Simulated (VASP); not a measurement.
# Be2Ag (Cm) in VASP: further runs

Be2Ag is run at these levels: PBEsol; tasks: single point.

Program: VASP 6.6.1. These are calculated values, not measurements. Logs are shortened: lines on timing, memory, paths and dates and some standing lists are left out, and cuts for length are marked.

## (1) The cell of the first run

It takes space group Cm (No. 8, monoclinic). Conventional cell: a = 7.765 Å, b = 4.483 Å, c = 4.483 Å, α = 90.00°, β = 125.26°, γ = 90.00°. Within 3.0 Å of Be (site symmetry m) lie 6 Be at 2.24 Å and 6 Ag at 2.56 to 2.78 Å. Be (site symmetry 1) has 6 Be at 2.24 Å and 6 Ag at 2.51 to 2.73 Å within 3.0 Å. Be (site symmetry m) has 6 Be at 2.24 Å and 6 Ag at 2.62 to 2.73 Å within 3.0 Å. Within 3.3 Å of Ag (site symmetry m) lie 12 Be at 2.51 to 2.78 Å and 4 Ag at 2.62 to 2.83 Å. Within 3.5 Å of Ag (site symmetry m) lie 4 Ag at 2.62 to 2.83 Å and 12 Be at 2.63 Å.

## (2) Single point, PBEsol (atom 5 (Ag) moved -0.150 Å towards its neighbour atom 1 (Be) at 2.629 Å)

Input file INCAR:

```
PREC     = Accurate       # precision mode
ENCUT    = 520            # plane-wave cutoff, eV
EDIFF    = 1E-6           # SCF threshold, eV
ISMEAR   = 0              # smearing method
SIGMA    = 0.15           # smearing width, eV
LREAL    = False          # projectors in reciprocal space
LASPH    = True           # aspherical terms in the spheres
NELM     = 100            # most SCF steps
ALGO     = Normal         # electronic algorithm
ISIF     = 2              # what is computed and relaxed
LWAVE    = False          # write WAVECAR
LCHARG   = True           # write CHGCAR
GGA      = PS             # functional
LELF     = True           # ELF
LVHAR    = True         
NBANDS   = 24             # bands
```

Input file KPOINTS:

```
Automatic mesh
0
Gamma
  14 14 14
```

Input file POSCAR:

```
Be2Ag
1.0
    0.0000000000      3.1701579970      3.1701579970
    3.1701579970      0.0000000000      3.1701579970
    3.1701579970      3.1701579970      0.0000000000
Be Ag
4 2
Direct
    0.1250000000      0.1250000000      0.1250000000
    0.6250000000      0.1250000000      0.1250000000
    0.1250000000      0.1250000000      0.6250000000
    0.1250000000      0.6250000000      0.1250000000
    0.5213995809      0.5213995809      0.4643340318
    0.7500000000      0.7500000000      0.7500000000
```

Potentials or basis: VASP PAW PBE potentials, release 64 (Be, Ag).

On the command line:

```sh
cat potpaw_PBE.64/Be/POTCAR potpaw_PBE.64/Ag/POTCAR > POTCAR
mpirun -np 1 vasp_std > vasp.out
```

OUTCAR:

```text
PREC = Accurate
   ENCUT = 520
   EDIFF = 1E-6
   ISMEAR = 0
   LREAL = False
   LASPH = True
   NELM = 100
   ISIF = 2
   GGA = PS

 ion  position               nearest neighbor table
   1  0.125  0.125  0.125-   2 2.24   3 2.24   4 2.24   3 2.24   4 2.24   2 2.24   5 2.56   5 2.56
                             6 2.63   6 2.63   6 2.63   5 2.78
   2  0.625  0.125  0.125-   1 2.24   3 2.24   4 2.24   1 2.24   3 2.24   4 2.24   5 2.51   5 2.62
                             6 2.63   6 2.63   6 2.63   5 2.73
   3  0.125  0.125  0.625-   1 2.24   1 2.24   2 2.24   4 2.24   4 2.24   2 2.24   5 2.62   5 2.62
                             6 2.63   6 2.63   6 2.63   5 2.73
   4  0.125  0.625  0.125-   1 2.24   3 2.24   1 2.24   2 2.24   3 2.24   2 2.24   5 2.51   5 2.62
                             6 2.63   6 2.63   6 2.63   5 2.73
   5  0.521  0.521  0.464-   4 2.51   2 2.51   1 2.56   1 2.56   6 2.62   4 2.62   2 2.62   3 2.62
                             3 2.62   6 2.72   3 2.73   4 2.73   2 2.73   1 2.78   6 2.83   6 2.83
   6  0.750  0.750  0.750-   5 2.62   2 2.63   3 2.63   4 2.63   2 2.63   4 2.63   2 2.63   3 2.63
                             3 2.63   4 2.63   1 2.63   1 2.63   1 2.63   5 2.72   5 2.83   5 2.83

  LATTYP: Found a face centered cubic cell.
 ALAT       =     6.3403159940

  Lattice vectors:

 A1 = (   0.0000000000,   3.1701579970,   3.1701579970)
 A2 = (   3.1701579970,   0.0000000000,   3.1701579970)
 A3 = (   3.1701579970,   3.1701579970,   0.0000000000)

Analysis of symmetry for initial positions (statically):
=====================================================================
 Subroutine PRICEL returns:
 Original cell was already a primitive cell.

 Routine SETGRP: Setting up the symmetry group for a
 face centered cubic supercell.

 Subroutine GETGRP returns: Found  2 space group operations
 (whereof  2 operations were pure point group operations)
 out of a pool of 48 trial point group operations.

The static configuration has the point symmetry C_1h.

Analysis of symmetry for dynamics (positions and initial velocities):
=====================================================================
 Subroutine PRICEL returns:
 Original cell was already a primitive cell.

 Routine SETGRP: Setting up the symmetry group for a
 face centered cubic supercell.

 Subroutine GETGRP returns: Found  2 space group operations
 (whereof  2 operations were pure point group operations)
 out of a pool of 48 trial point group operations.

The dynamic configuration has the point symmetry C_1h.

 Subroutine INISYM returns: Found  2 space group operations
 (whereof  2 operations are pure point group operations),
 and found     1 'primitive' translations

----------------------------------------------------------------------------------------

                                     Primitive cell

  volume of cell :      63.7196

  direct lattice vectors                    reciprocal lattice vectors
     0.000000000  3.170157997  3.170157997    -0.157720846  0.157720846  0.157720846
     3.170157997  0.000000000  3.170157997     0.157720846 -0.157720846  0.157720846
     3.170157997  3.170157997  0.000000000     0.157720846  0.157720846 -0.157720846

  length of vectors
     4.483280434  4.483280434  4.483280434     0.273180518  0.273180518  0.273180518

  position of ions in fractional coordinates (direct lattice)
     0.125000000  0.125000000  0.125000000
     0.625000000  0.125000000  0.125000000
     0.125000000  0.125000000  0.625000000
     0.125000000  0.625000000  0.125000000
     0.521399581  0.521399581  0.464334032
     0.750000000  0.750000000  0.750000000

  ion indices of the primitive-cell ions
   primitive index   ion index
                 1           1
                 2           2
                 3           3
                 4           4
                 5           5
                 6           6

----------------------------------------------------------------------------------------

 KPOINTS: Automatic mesh

Automatic generation of k-mesh.
 Grid dimensions read from file:
 generate k-points for:   14   14   14

 Generating k-lattice:

  Cartesian coordinates                     Fractional coordinates (reciprocal lattice)
    -0.011265775  0.011265775  0.011265775     0.071428571  0.000000000  0.000000000
     0.011265775 -0.011265775  0.011265775     0.000000000  0.071428571  0.000000000
     0.011265775  0.011265775 -0.011265775     0.000000000  0.000000000  0.071428571

  Length of vectors
     0.019512894  0.019512894  0.019512894

  Shift w.r.t. Gamma in fractional coordinates (k-lattice)
     0.000000000  0.000000000  0.000000000

 Subroutine IBZKPT returns following result:
 ===========================================

 Found    744 irreducible k-points:

 Following reciprocal coordinates:
            Coordinates               Weight
  0.000000  0.000000  0.000000      1.000000
  0.071429  0.000000  0.000000      4.000000
  0.000000  0.000000  0.071429      2.000000
  0.071429  0.071429  0.071429      2.000000
  0.142857  0.000000  0.000000      4.000000
  0.000000  0.000000  0.142857      2.000000
[... 16 lines left out ...]
  0.071429  0.071429  0.000000      2.000000
  0.000000  0.071429  0.071429      4.000000
 [... further k-points ...]
   k-points           NKPTS =    744   k-points in BZ     NKDIM =    744   number of bands    NBANDS=     24
   number of dos      NEDOS =    301   number of ions     NIONS =      6
   total plane-waves  NPLWV =  46656
   dimension x,y,z NGX =    36 NGY =   36 NGZ =   36
   dimension x,y,z NGXF=    72 NGYF=   72 NGZF=   72
   ions per type =               4   2
   NGX,Y,Z   is equivalent  to a cutoff of  13.35, 13.35, 13.35 a.u.
   NGXF,Y,Z  is equivalent  to a cutoff of  26.70, 26.70, 26.70 a.u.
 SYSTEM =  unknown system
   PREC   = accura    normal or accurate (medium, high low for compatibility)
   ISTART =      0    job   : 0-new  1-cont  2-samecut
   ICHARG =      2    charge: 1-file 2-atom 10-const
   ISPIN  =      1    spin polarized calculation?
   LNONCOLLINEAR =      F non collinear calculations
   LSORBIT =      F    spin-orbit coupling
   LASPH  =      T    aspherical Exc in radial PAW
   ENCUT  =  520.0 eV  38.22 Ry    6.18 a.u.   8.34  8.34  8.34*2*pi/ulx,y,z
   NELM   =    100;   NELMIN=  2; NELMDL= -5     # of ELM steps
   EDIFF  = 0.1E-05   stopping-criterion for ELM
   LREAL  =      F    real-space projection
   EDIFFG = 0.1E-04   stopping-criterion for IOM
   NSW    =      0    number of steps for IOM
   IBRION =     -1    ionic relax: 0-MD 1-quasi-New 2-CG
   NFREE  =      0    steps in history (QN), initial steepest desc. (CG)
   ISIF   =      2    stress and relaxation
   ISYM   =      2    0-nonsym 1-usesym 2-fastsym
   POTIM  = 0.5000    time-step for ionic-motion
   TEBEG  =    0.0;   TEEND  =   0.0 temperature during run
   PSTRESS=    0.0 pullay stress
   NELECT =      30.0000    total number of electrons
   NUPDOWN=      -1.0000    fix difference up-down
   EMIN   =  10.00;   EMAX   =-10.00  energy-range for DOS
   EFERMI =   0.00;   METHOD = LEGACY
   ISMEAR =     0;   SIGMA  =   0.15  broadening in eV -4-tet -1-fermi 0-gaus
   EFERMI_NEDOS =   21; number of points for ismear=-14 and -15
   IALGO  =     38    algorithm
   IMIX   =      4    mixing-type and parameters
     AMIX     =   0.40;   BMIX     =  1.00
     AMIX_MAG =   1.60;   BMIX_MAG =  1.00
  volume/ion in A,a.u.               =      10.62        71.67
  Fermi-wavevector in a.u.,A,eV,Ry     =   1.273574  2.406707 22.068540  1.621992
  Thomas-Fermi vector in A             =   2.406390
   LORBIT       =      0    0 simple, 1 ext, 2 COOP (PROOUT), +10 PAW based schemes
   GGA     = PS    functional components
   LHFCALC =     F    Hartree Fock is set to
   AEXX    =    0.0000 exact exchange contribution
   IVDW    =     0    specifies the selected vdW correction
   LEPSILON=     F    determine dielectric tensor
   LRPA    =     F    only Hartree local field effects (RPA)
 non-spin polarized calculation
 Gauss-broadening in eV      SIGMA  =   0.15
  energy-cutoff  :      520.00
  volume of cell :       63.72
 maximum number of plane-waves:      1739
 NGX is ok and might be reduce to    36
   NGX = 17   NGY = 17   NGZ = 17

 number of electron      30.0000001 magnetization

 Free energy of the ion-electron system (eV)
  ---------------------------------------------------
  ext. energy  EPLUGINS =         0.00000000
  ---------------------------------------------------
  free energy    TOTEN  =       -22.69781039 eV

  energy without entropy =      -22.68853971  energy(sigma->0) =      -22.69317505

 E-fermi :   8.3018     XC(G=0): -11.7415

 val. band max:        8.3002675869   @ k =   0.2143   0.0000   0.0000
 cond. band min:       8.3071411445   @ k =   0.0000   0.2857   0.0714
 fundamental gap:      0.0068735576
 Fermi energy:         8.3017907770

 k-point     1 :       0.0000    0.0000    0.0000
  band No.  band energies     occupation
      1      -1.8187      2.00000
      2       1.4545      2.00000
      3       1.4731      2.00000
      4       1.9368      2.00000
      5       1.9911      2.00000
      6       1.9965      2.00000
[... 16 lines left out ...]
     23      13.7949      0.00000
     24      13.9482      0.00000

 k-point     2 :       0.0714    0.0000    0.0000
  band No.  band energies     occupation
      1      -1.7664      2.00000
      2       1.4558      2.00000
      3       1.4731      2.00000
      4       1.9420      2.00000
      5       1.9783      2.00000
      6       2.0071      2.00000
[... 16 lines left out ...]
     23      14.3253      0.00000
     24      14.4156      0.00000
[... 565 lines left out ...]
     23      13.9358      0.00000
     24      14.6050      0.00000

 k-point    24 :       0.0000    0.0714    0.0714
  band No.  band energies     occupation
      1      -1.7485      2.00000
      2       1.4245      2.00000
      3       1.4949      2.00000
      4       1.9333      2.00000
      5       1.9971      2.00000
      6       2.0045      2.00000
[... 16 lines left out ...]
     23      14.0378      0.00000
     24      14.5597      0.00000

 [... further k-points ...]

------------------------ aborting loop because EDIFF is reached ----------------------------------------

  FORCE on cell =-STRESS in cart. coord.  units (eV):
  Direction    XX          YY          ZZ          XY          YZ          ZX
  --------------------------------------------------------------------------------------
  -------------------------------------------------------------------------------------
  Total        0.3268880      0.3268880      0.3448094      0.7309362     -0.3525644     -0.3525644
  in kB        8.2193387      8.2193387      8.6699571     18.3788084     -8.8649516     -8.8649517
  external PRESSURE =       8.3695449 kB  Pullay stress =       0.0000000 kB

 VOLUME and BASIS-vectors are now :
 -----------------------------------------------------------------------------
  energy-cutoff  :      520.00
  volume of cell :       63.72
      direct lattice vectors                 reciprocal lattice vectors
     0.000000000  3.170157997  3.170157997    -0.157720846  0.157720846  0.157720846
     3.170157997  0.000000000  3.170157997     0.157720846 -0.157720846  0.157720846
     3.170157997  3.170157997  0.000000000     0.157720846  0.157720846 -0.157720846

 POSITION                                       TOTAL-FORCE (eV/Angst)
 -----------------------------------------------------------------------------------
      0.79254      0.79254      0.79254        -0.043417     -0.043417      0.098021
      0.79254      2.37762      2.37762        -0.015508     -0.046087      0.166791
      2.37762      2.37762      0.79254        -0.036978     -0.036978      0.108030
      2.37762      0.79254      2.37762        -0.046087     -0.015508      0.166791
      3.12493      3.12493      3.30584         0.431820      0.431820     -1.116710
      4.75524      4.75524      4.75524        -0.289829     -0.289829      0.577077
 -----------------------------------------------------------------------------------
    total drift:                               -0.000074     -0.000074      0.000262

  FREE ENERGIE OF THE ION-ELECTRON SYSTEM (eV)
  ---------------------------------------------------
  free  energy   TOTEN  =       -22.6978103928 eV

  energy  without entropy=      -22.6885397083  energy(sigma->0) =      -22.69317505
```

Wall time 21 min (1 thread of Intel Xeon Platinum 8375C at 2.90GHz (Ice Lake), shared host); peak memory 0.97 GiB.

Results:

```
Free energy            : -22.6978 eV
Pressure               : 0.8 GPa
Largest force          : 1.273 eV/Å
Band gap on the k mesh : zero (bands 15 and 16 overlap by 2.61 eV)
```

Forces in eV/Å, atoms in the order of the input:
```
Be  -0.043 -0.043  0.098
Be  -0.016 -0.046  0.167
Be  -0.037 -0.037  0.108
Be  -0.046 -0.016  0.167
Ag   0.432  0.432 -1.117
Ag  -0.290 -0.290  0.577
```

Stress tensor (GPa, compression positive):
```
 0.82  1.84 -0.89
 1.84  0.82 -0.89
-0.89 -0.89  0.87
```

Caveat: the cell differs from its parent crystal (atom 5 (Ag) moved -0.150 Å towards its neighbour atom 1 (Be) at 2.629 Å); the PAW data sets were made with another functional, which shifts forces and pressure a little.

[end of part 1 of 2]
